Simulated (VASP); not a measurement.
## Cu (Copper) (Fm-3m): heat capacity and expansion from phonons

Wanted: volume, bulk modulus and heat capacity of Cu (Copper) against temperature. The start is a cell from a database of measured crystal structures.

Method: PBEsol; plane waves and PAW (Cu), in VASP 6.6.1.

## Step 1: The structure

Symmetry: Fm-3m, No. 225, cubic system. The conventional cell has a = 3.615 Å, b = 3.615 Å, c = 3.615 Å, α = 90.00°, β = 90.00°, γ = 90.00°. Nearest to Cu lie 12 Cu at 2.56 Å.

As a file:

```cif
data_structure
_symmetry_space_group_name_H-M 'P 1'
_symmetry_Int_Tables_number 1
_cell_length_a 2.5562
_cell_length_b 2.5562
_cell_length_c 2.5562
_cell_angle_alpha 60.000
_cell_angle_beta 60.000
_cell_angle_gamma 60.000
_cell_volume 11.81
loop_
_atom_site_label
_atom_site_type_symbol
_atom_site_fract_x
_atom_site_fract_y
_atom_site_fract_z
_atom_site_occupancy
Cu1 Cu 0.00000 0.00000 0.00000 1
```

## Step 2: Relaxation

The series of volumes is laid round the static minimum, so the cell is relaxed first.

INCAR

```
SYSTEM = Cu
PREC = Accurate
ENCUT = 400
EDIFF = 1E-07
NELM = 100
ISMEAR = 0
SIGMA = 0.05
LREAL = .FALSE.
ALGO = Normal
GGA = PS
NBANDS = 11
LASPH = .TRUE.
LORBIT = 11
LWAVE = .FALSE.
LCHARG = .FALSE.
KPAR = 12
IBRION = 2
NSW = 50
ISIF = 3
EDIFFG = -0.003
```

POSCAR

```
Cu
1.0
    0.0000000000      1.8075000000      1.8075000000
    1.8075000000      0.0000000000      1.8075000000
    1.8075000000      1.8075000000      0.0000000000
Cu
1
Direct
    0.0000000000      0.0000000000      0.0000000000
```

KPOINTS

```
Automatic mesh
0
Gamma
16 16 16
0 0 0
```

The projector-augmented-wave data sets are Cu (PBE family, release 64).

Run with:

```bash
> mpirun -np 12 vasp_std
```

Log:

```text
[banner, memory and clock lines left out]
running   12 mpi-ranks, on    1 nodes
 distrk:  each k-point on    1 cores,   12 groups
 distr:  one band on    1 cores,    1 groups

 POSCAR found type information on POSCAR Cu
 POSCAR found :  1 types and       1 ions
|                                                                             |
|           W    W    AA    RRRRR   N    N  II  N    N   GGGG   !!!           |
|           W    W   A  A   R    R  NN   N  II  NN   N  G    G  !!!           |
|           W    W  A    A  R    R  N N  N  II  N N  N  G       !!!           |
|           W WW W  AAAAAA  RRRRR   N  N N  II  N  N N  G  GGG   !            |
|           WW  WW  A    A  R   R   N   NN  II  N   NN  G    G                |
|           W    W  A    A  R    R  N    N  II  N    N   GGGG   !!!           |
|                                                                             |
|     For optimal performance we recommend to set                             |
|       NCORE = 2 up to number-of-cores-per-socket                            |
|     NCORE specifies how many cores store one orbital (NPAR=cpu/NCORE).      |
|     This setting can greatly improve the performance of VASP for DFT.       |
|     The default, NCORE=1 might be grossly inefficient on modern             |
|     multi-core architectures or massively parallel machines. Do your        |
|     Unfortunately you need to use the default for GW and RPA                |
|     calculations (for HF NCORE is supported but not extensively tested      |
|     yet).                                                                   |
|                                                                             |

|                                                                             |
|               ----> ADVICE to this user running VASP <----                  |
|                                                                             |
|     You enforced a specific xc type in the INCAR file but a different       |
|     [... a line on the potential file left out ...]
|     I HOPE YOU KNOW WHAT YOU ARE DOING!                                     |
|                                                                             |

 LDA part: xc-table for (Slater+PW92), standard interpolation
 POSCAR, INCAR and KPOINTS ok, starting setup
 FFT: planning ... GRIDC
 FFT: planning ... GRID_SOFT
 FFT: planning ... GRID
 WAVECAR not read
 entering main loop
       N       E                     dE             d eps       ncg     rms          rms(c)
DAV:   1     0.348455998656E+02    0.34846E+02   -0.47222E+03  3493   0.138E+03
DAV:   2    -0.453874375985E+01   -0.39384E+02   -0.36501E+02  3259   0.183E+02
DAV:   3    -0.537488979620E+01   -0.83615E+00   -0.83351E+00  3651   0.335E+01
DAV:   4    -0.537980066713E+01   -0.49109E-02   -0.49103E-02  3578   0.220E+00
DAV:   5    -0.537984998164E+01   -0.49315E-04   -0.49313E-04  3634   0.225E-01    0.837E+00
DAV:   6    -0.477192247494E+01    0.60793E+00   -0.18520E+01  3681   0.857E+01    0.442E+00
DAV:   7    -0.431442363736E+01    0.45750E+00   -0.28940E+00  3676   0.337E+01    0.537E-01
DAV:   8    -0.430351706265E+01    0.10907E-01   -0.70195E-03  3730   0.155E+00    0.351E-01
DAV:   9    -0.430129721116E+01    0.22199E-02   -0.13190E-02  3719   0.206E+00    0.257E-02
DAV:  10    -0.430130185772E+01   -0.46466E-05   -0.44216E-05  4650   0.115E-01    0.658E-03
DAV:  11    -0.430130297243E+01   -0.11147E-05   -0.72801E-07  3738   0.170E-02    0.430E-04
DAV:  12    -0.430130294896E+01    0.23470E-07   -0.11640E-08  1968   0.190E-03
   1 F= -.43013029E+01 E0= -.43010775E+01  d E =-.430130E+01
 curvature:   0.00 expect dE= 0.000E+00 dE for cont linesearch  0.000E+00
 trial: gam= 0.00000 g(F)=  0.000E+00 g(S)=  0.333E-01 ort = 0.000E+00 (trialstep = 0.100E+01)
 search vector abs. value=  0.333E-01
 bond charge predicted
       N       E                     dE             d eps       ncg     rms          rms(c)
DAV:   1    -0.552116297677E+01   -0.12199E+01   -0.19326E+01  3739   0.916E+01    0.936E+00
DAV:   2    -0.476432933245E+01    0.75683E+00   -0.17834E+01  3637   0.850E+01    0.384E+00
DAV:   3    -0.433436339716E+01    0.42997E+00   -0.25851E+00  3658   0.324E+01    0.112E+00
DAV:   4    -0.430935122904E+01    0.25012E-01   -0.22200E-02  3522   0.239E+00    0.226E-01
DAV:   5    -0.430760114160E+01    0.17501E-02   -0.11636E-02  3694   0.221E+00    0.518E-02
DAV:   6    -0.430756828778E+01    0.32854E-04   -0.90053E-05  4628   0.165E-01    0.160E-02
DAV:   7    -0.430756274657E+01    0.55412E-05   -0.16695E-05  3928   0.736E-02    0.932E-04
DAV:   8    -0.430756290652E+01   -0.15995E-06   -0.10608E-07  2352   0.455E-03    0.300E-04
DAV:   9    -0.430756300148E+01   -0.94963E-07   -0.13582E-08  1760   0.155E-03
   2 F= -.43075630E+01 E0= -.43073821E+01  d E =-.626005E-02
 trial-energy change:   -0.006260  1 .order   -0.005135   -0.033346    0.023077
 step:   0.6192(harm=  0.5910)  dis= 0.00000  next Energy=    -4.311894 (dE=-0.106E-01)
 bond charge predicted
       N       E                     dE             d eps       ncg     rms          rms(c)
DAV:   1    -0.447917001225E+01   -0.17161E+00   -0.29167E+00  3724   0.394E+01    0.332E+00
DAV:   2    -0.436037442429E+01    0.11880E+00   -0.20646E+00  3634   0.281E+01    0.120E+00
DAV:   3    -0.431679397794E+01    0.43580E-01   -0.31202E-01  3636   0.113E+01    0.492E-01
DAV:   4    -0.431199694242E+01    0.47970E-02   -0.81001E-03  4046   0.109E+00    0.433E-02
DAV:   5    -0.431198523288E+01    0.11710E-04   -0.16693E-04  3962   0.244E-01    0.150E-02
DAV:   6    -0.431198379662E+01    0.14363E-05   -0.75981E-06  4793   0.421E-02    0.335E-04
DAV:   7    -0.431198384108E+01   -0.44456E-07   -0.28887E-08  2129   0.207E-03
   3 F= -.43119838E+01 E0= -.43117905E+01  d E =-.106809E-01
 curvature:  -0.29 expect dE=-0.532E-08 dE for cont linesearch -0.532E-08
 trial: gam= 0.00000 g(F)=  0.331E-68 g(S)=  0.181E-07 ort =-0.246E-04 (trialstep = 0.924E+00)
 search vector abs. value=  0.182E-07
 reached required accuracy - stopping structural energy minimisation
```

Elapsed: 4.2 s, on 12 MPI ranks of Intel Xeon 6975P-C (Granite Rapids), shared host; peak memory 1.4 GiB.

The logs omit lines about the potential files and the build; timing stands in the text.

OUTCAR, selected parts (step 2):

```text
ion  position               nearest neighbor table
   1  0.000  0.000  0.000-

  LATTYP: Found a face centered cubic cell.
 ALAT       =     3.6150000000

 Subroutine GETGRP returns: Found 48 space group operations
 (whereof 48 operations were pure point group operations)

The static configuration has the point symmetry O_h .

 Found    145 irreducible k-points:

   k-points           NKPTS =    145   k-points in BZ     NKDIM =    145   number of bands    NBANDS=     11

   dimension x,y,z NGX =    18 NGY =   18 NGZ =   18
   dimension x,y,z NGXF=    36 NGYF=   36 NGZF=   36

   ENCUT  =  400.0 eV  29.40 Ry    5.42 a.u.   4.17  4.17  4.17*2*pi/ulx,y,z

   NELECT =      11.0000    total number of electrons

 k-points in reciprocal lattice and weights: Automatic mesh
   0.00000000  0.00000000  0.00000000       0.000
   0.06250000  0.00000000  0.00000000       0.002
   0.12500000  0.00000000  0.00000000       0.002
   0.18750000  0.00000000  0.00000000       0.002
   0.25000000  0.00000000  0.00000000       0.002
   0.31250000  0.00000000  0.00000000       0.002
   0.37500000  0.00000000  0.00000000       0.002
   0.43750000  0.00000000  0.00000000       0.002
   0.50000000  0.00000000  0.00000000       0.001
[...]
-0.31250000  0.50000000  0.18750000       0.003
  -0.25000000  0.50000000  0.25000000       0.001

 average (electrostatic) potential at core
       1 -63.1262

 E-fermi :   7.9076

 k-point     1 :       0.0000    0.0000    0.0000
  band No.  band energies     occupation
    ...
      2       4.7907      2.00000
      3       4.7907      2.00000
      4       4.7907      2.00000
      5       5.6803      2.00000
      6       5.6803      2.00000
      7      30.8771      0.00000
      8      33.8275      0.00000
      9      33.8275      0.00000
     10      33.8275      0.00000
     11      36.3473      0.00000

 k-point     2 :       0.0625    0.0000    0.0000
  band No.  band energies     occupation
    ...
      2       4.7573      2.00000
      3       4.8188      2.00000
      4       4.8188      2.00000
      5       5.6682      2.00000
      6       5.6682      2.00000
      7      30.0750      0.00000
      8      32.2168      0.00000
      9      33.3775      0.00000
     10      33.3775      0.00000
     11      36.9970      0.00000

 k-point     3 :       0.1250    0.0000    0.0000
  band No.  band energies     occupation
    ...
      2       4.6703      2.00000
      3       4.8898      2.00000
      4       4.8898      2.00000
      5       5.6474      2.00000
      6       5.6474      2.00000
      7      27.1988      0.00000
      8      31.6010      0.00000
      9      32.6110      0.00000
     10      32.6110      0.00000
     11      38.2022      0.00000

  Total        0.0003535      0.0003535      0.0003535     -0.0000000      0.0000000      0.0000000
  in kB        0.0500829      0.0500829      0.0500829     -0.0000000      0.0000000      0.0000000
  external PRESSURE =       0.0500829 kB  Pullay stress =       0.0000000 kB

  energy-cutoff  :      400.00
  volume of cell :       11.31
      direct lattice vectors                 reciprocal lattice vectors
    -0.000000000  1.781581986  1.781581986    -0.280649447  0.280649447  0.280649447
     1.781581986 -0.000000000  1.781581986     0.280649447 -0.280649447  0.280649447
     1.781581986  1.781581986  0.000000000     0.280649447  0.280649447 -0.280649447

 POSITION                                       TOTAL-FORCE (eV/Angst)
 -----------------------------------------------------------------------------------
      0.00000      0.00000      0.00000         0.000000      0.000000     -0.000000
 -----------------------------------------------------------------------------------
    total drift:                                0.000000     -0.000000     -0.000000

  FREE ENERGIE OF THE ION-ELECTRON SYSTEM (eV)
  ---------------------------------------------------
  free  energy   TOTEN  =        -4.3119838411 eV

  energy  without entropy=       -4.3115972368  energy(sigma->0) =       -4.31179054

 reached required accuracy - stopping structural energy minimisation

 total charge
# of ion       s       p       d       tot
------------------------------------------
    1        0.466   0.417   9.172  10.055

[... 3 further parts left out ...]
```

This run has no spin polarisation. Its electron count is odd, so without a moment it is a metal by construction. The PAW data sets were made with PBE, which is usual practice but a small mismatch for other functionals. The run keeps the 48 symmetry operations of its start, so it cannot find a distortion of lower symmetry.

Relaxation path:

```tsv
step	energy less that of the first step (eV)	largest force (eV/Å)	pressure (GPa)	volume (Å³)
1	0.0000	0.0000	-6.51	11.81
2	-0.0063	0.0000	4.83	11.01
3	-0.0107	0.0000	0.01	11.31
```

```tsv
conventional cell, symmetrised	before	after	change
a (Å)	3.615	3.563	-1.4 %
b (Å)	3.615	3.563	-1.4 %
c (Å)	3.615	3.563	-1.4 %
volume (Å³/atom)	11.81	11.31	-4.2 %
```

The relaxed structure:

```cif
data_structure
_symmetry_space_group_name_H-M 'P 1'
_symmetry_Int_Tables_number 1
_cell_length_a 2.5195
_cell_length_b 2.5195
_cell_length_c 2.5195
_cell_angle_alpha 60.000
_cell_angle_beta 60.000
_cell_angle_gamma 60.000
_cell_volume 11.31
loop_
_atom_site_label
_atom_site_type_symbol
_atom_site_fract_x
_atom_site_fract_y
_atom_site_fract_z
_atom_site_occupancy
Cu1 Cu 0.00000 0.00000 0.00000 1
```

This step gave:

```yaml
scf_cycles: 28
electrons: 11
bands: 11
irreducible_k_points: 145
symmetry_operations: 48
free_energy_toten: -4.312 eV
energy_at_zero_smearing: -4.312 eV
fermi_energy: 7.908 eV
pressure: 0.005008 GPa
metallic: yes
```

## Step 3: Second relaxation

A second run rebuilds the plane-wave basis for the relaxed cell; where the first run showed a metal, it also takes Methfessel-Paxton smearing.

INCAR, as its differences from that of step 2:

```diff
@@ -5,4 +5,4 @@
 NELM = 100
-ISMEAR = 0
-SIGMA = 0.05
+ISMEAR = 1
+SIGMA = 0.15
 LREAL = .FALSE.
```

POSCAR

```
Cu
1.0
    0.0000000000      1.7815819865      1.7815819865
    1.7815819865      0.0000000000      1.7815819865
    1.7815819865      1.7815819865      0.0000000000
Cu
1
Direct
    0.0000000000      0.0000000000      0.0000000000
```

KPOINTS is that of step 2.

Run with:

```bash
> mpirun -np 12 vasp_std
```

Log:

```text
[banner, memory and clock lines left out]
running   12 mpi-ranks, on    1 nodes
 distrk:  each k-point on    1 cores,   12 groups
 distr:  one band on    1 cores,    1 groups

 POSCAR found type information on POSCAR Cu
 POSCAR found :  1 types and       1 ions
 [... a notice as in an earlier step ...]

 [... a notice as in an earlier step ...]

 LDA part: xc-table for (Slater+PW92), standard interpolation
 POSCAR, INCAR and KPOINTS ok, starting setup
 FFT: planning ... GRIDC
 FFT: planning ... GRID_SOFT
 FFT: planning ... GRID
 WAVECAR not read
 entering main loop
       N       E                     dE             d eps       ncg     rms          rms(c)
DAV:   1     0.362866157409E+02    0.36287E+02   -0.47393E+03  3419   0.142E+03
DAV:   2    -0.450512499450E+01   -0.40792E+02   -0.37538E+02  3250   0.188E+02
DAV:   3    -0.539940587184E+01   -0.89428E+00   -0.88957E+00  3699   0.346E+01
DAV:   4    -0.540445448164E+01   -0.50486E-02   -0.50480E-02  3534   0.226E+00
DAV:   5    -0.540450333146E+01   -0.48850E-04   -0.48849E-04  3670   0.224E-01    0.841E+00
DAV:   6    -0.473725232724E+01    0.66725E+00   -0.17685E+01  3696   0.848E+01    0.413E+00
DAV:   7    -0.432344270600E+01    0.41381E+00   -0.26609E+00  3673   0.326E+01    0.587E-01
DAV:   8    -0.431067085632E+01    0.12772E-01   -0.54724E-03  3638   0.119E+00    0.323E-01
DAV:   9    -0.430877732503E+01    0.18935E-02   -0.10691E-02  3745   0.187E+00    0.249E-02
DAV:  10    -0.430878330833E+01   -0.59833E-05   -0.40286E-05  4565   0.111E-01    0.618E-03
DAV:  11    -0.430878421729E+01   -0.90897E-06   -0.70128E-07  3850   0.166E-02    0.322E-04
DAV:  12    -0.430878421820E+01   -0.90449E-09   -0.85178E-09  2006   0.154E-03
   1 F= -.43087842E+01 E0= -.43087981E+01  d E =-.430878E+01
 curvature:   0.00 expect dE= 0.000E+00 dE for cont linesearch  0.000E+00
 trial: gam= 0.00000 g(F)=  0.117E-63 g(S)=  0.364E-05 ort = 0.000E+00 (trialstep = 0.100E+01)
 search vector abs. value=  0.364E-05
 bond charge predicted
       N       E                     dE             d eps       ncg     rms          rms(c)
DAV:   1    -0.430890863931E+01   -0.12442E-03   -0.21028E-03  3757   0.103E+00    0.919E-02
DAV:   2    -0.430882429608E+01    0.84343E-04   -0.16735E-03  3661   0.798E-01    0.359E-02
DAV:   3    -0.430878726261E+01    0.37033E-04   -0.25579E-04  3667   0.322E-01    0.129E-02
DAV:   4    -0.430878399440E+01    0.32682E-05   -0.41426E-06  3901   0.212E-02    0.495E-04
DAV:   5    -0.430878403922E+01   -0.44819E-07   -0.23931E-08  2158   0.154E-03
   2 F= -.43087840E+01 E0= -.43087978E+01  d E =0.178976E-06
 trial-energy change:    0.000000  1 .order   -0.000001   -0.000004    0.000002
 step:   0.3979(harm=  0.6312)  dis= 0.00000  next Energy=    -4.308785 (dE=-0.664E-06)
 reached required accuracy - stopping structural energy minimisation
```

Elapsed: 2.2 s, on 12 MPI ranks; peak memory 1.3 GiB.

OUTCAR, selected parts (step 3):

```text
  LATTYP: Found a face centered cubic cell.
 ALAT       =     3.5631639730

The static configuration has the point symmetry O_h .

 Found    145 irreducible k-points:

   dimension x,y,z NGX =    16 NGY =   16 NGZ =   16
   dimension x,y,z NGXF=    32 NGYF=   32 NGZF=   32

   ENCUT  =  400.0 eV  29.40 Ry    5.42 a.u.   4.11  4.11  4.11*2*pi/ulx,y,z

   NELECT =      11.0000    total number of electrons

 E-fermi :   7.8956

 k-point     1 :       0.0000    0.0000    0.0000
  band No.  band energies     occupation
    ...
      2       4.7847      2.00000
      3       4.7847      2.00000
      4       4.7847      2.00000
      5       5.6734      2.00000
      6       5.6734      2.00000
      7      30.8618      0.00000
      8      33.8062      0.00000
      9      33.8062      0.00000
     10      33.8062      0.00000
     11      36.3254      0.00000

 k-point     2 :       0.0625    0.0000    0.0000
  band No.  band energies     occupation
    ...
      2       4.7519      2.00000
      3       4.8134      2.00000
      4       4.8134      2.00000
      5       5.6619      2.00000
      6       5.6619      2.00000
      7      30.0585      0.00000
      8      32.1975      0.00000
      9      33.3562      0.00000
     10      33.3562      0.00000
     11      36.9750      0.00000

  Total       -0.0029280     -0.0029280     -0.0029280     -0.0000000     -0.0000000      0.0000000
  in kB       -0.4145013     -0.4145013     -0.4145013     -0.0000000     -0.0000000      0.0000000
  external PRESSURE =      -0.4145013 kB  Pullay stress =       0.0000000 kB

  energy-cutoff  :      400.00
  volume of cell :       11.32
      direct lattice vectors                 reciprocal lattice vectors
     0.000000000  1.782012732  1.782012732    -0.280581609  0.280581609  0.280581609
     1.782012732 -0.000000000  1.782012732     0.280581609 -0.280581609  0.280581609
     1.782012732  1.782012732  0.000000000     0.280581609  0.280581609 -0.280581609

 POSITION                                       TOTAL-FORCE (eV/Angst)
 -----------------------------------------------------------------------------------
      1.78201      1.78201      0.00000         0.000000     -0.000000      0.000000
 -----------------------------------------------------------------------------------
    total drift:                                0.000000      0.000000     -0.000000

  FREE ENERGIE OF THE ION-ELECTRON SYSTEM (eV)
  ---------------------------------------------------
  free  energy   TOTEN  =        -4.3087840392 eV

  energy  without entropy=       -4.3088252393  energy(sigma->0) =       -4.30879777

 total charge
# of ion       s       p       d       tot
------------------------------------------
    1        0.466   0.417   9.171  10.054

[... 5 parts as in an earlier step ...]

[... 5 further parts left out ...]
```

CONTCAR:

```
Cu
   1.00000000000000
     0.0000000000000000    1.7820127324437653    1.7820127324437653
     1.7820127324437653   -0.0000000000000000    1.7820127324437653
     1.7820127324437653    1.7820127324437653    0.0000000000000000
  Cu
     1
Direct
     0.0000000000000000    0.0000000000000000    1.0000000000000000
```

Little changed from the start: no atom moved by 0.005 Å and no cell edge by 0.1 %.

This step gave:

| Quantity | Value |
| --- | --- |
| SCF cycles | 17 |
| free energy (TOTEN) | -4.309 eV |
| Fermi energy | 7.896 eV |
| pressure | -0.04145 GPa |

(Part 1 of 6 ends here.)

[Lines on the potential files, build, host, timing and source positions are cut from VASP's logs without a mark.]

[Logs are printed without paths, hosts, clocks, repeated set-up lines and the standing remarks that a program may print on its own settings, such as how far it seeks lower states.]

[Hosts, paths, dates, database ids (printed as entryN), source tags and the programs' standing remarks are cut or masked in the printed files.]

[In band tables of VASP the shares of atoms and orbitals are scaled to a sum of 1 inside the atoms' spheres.]
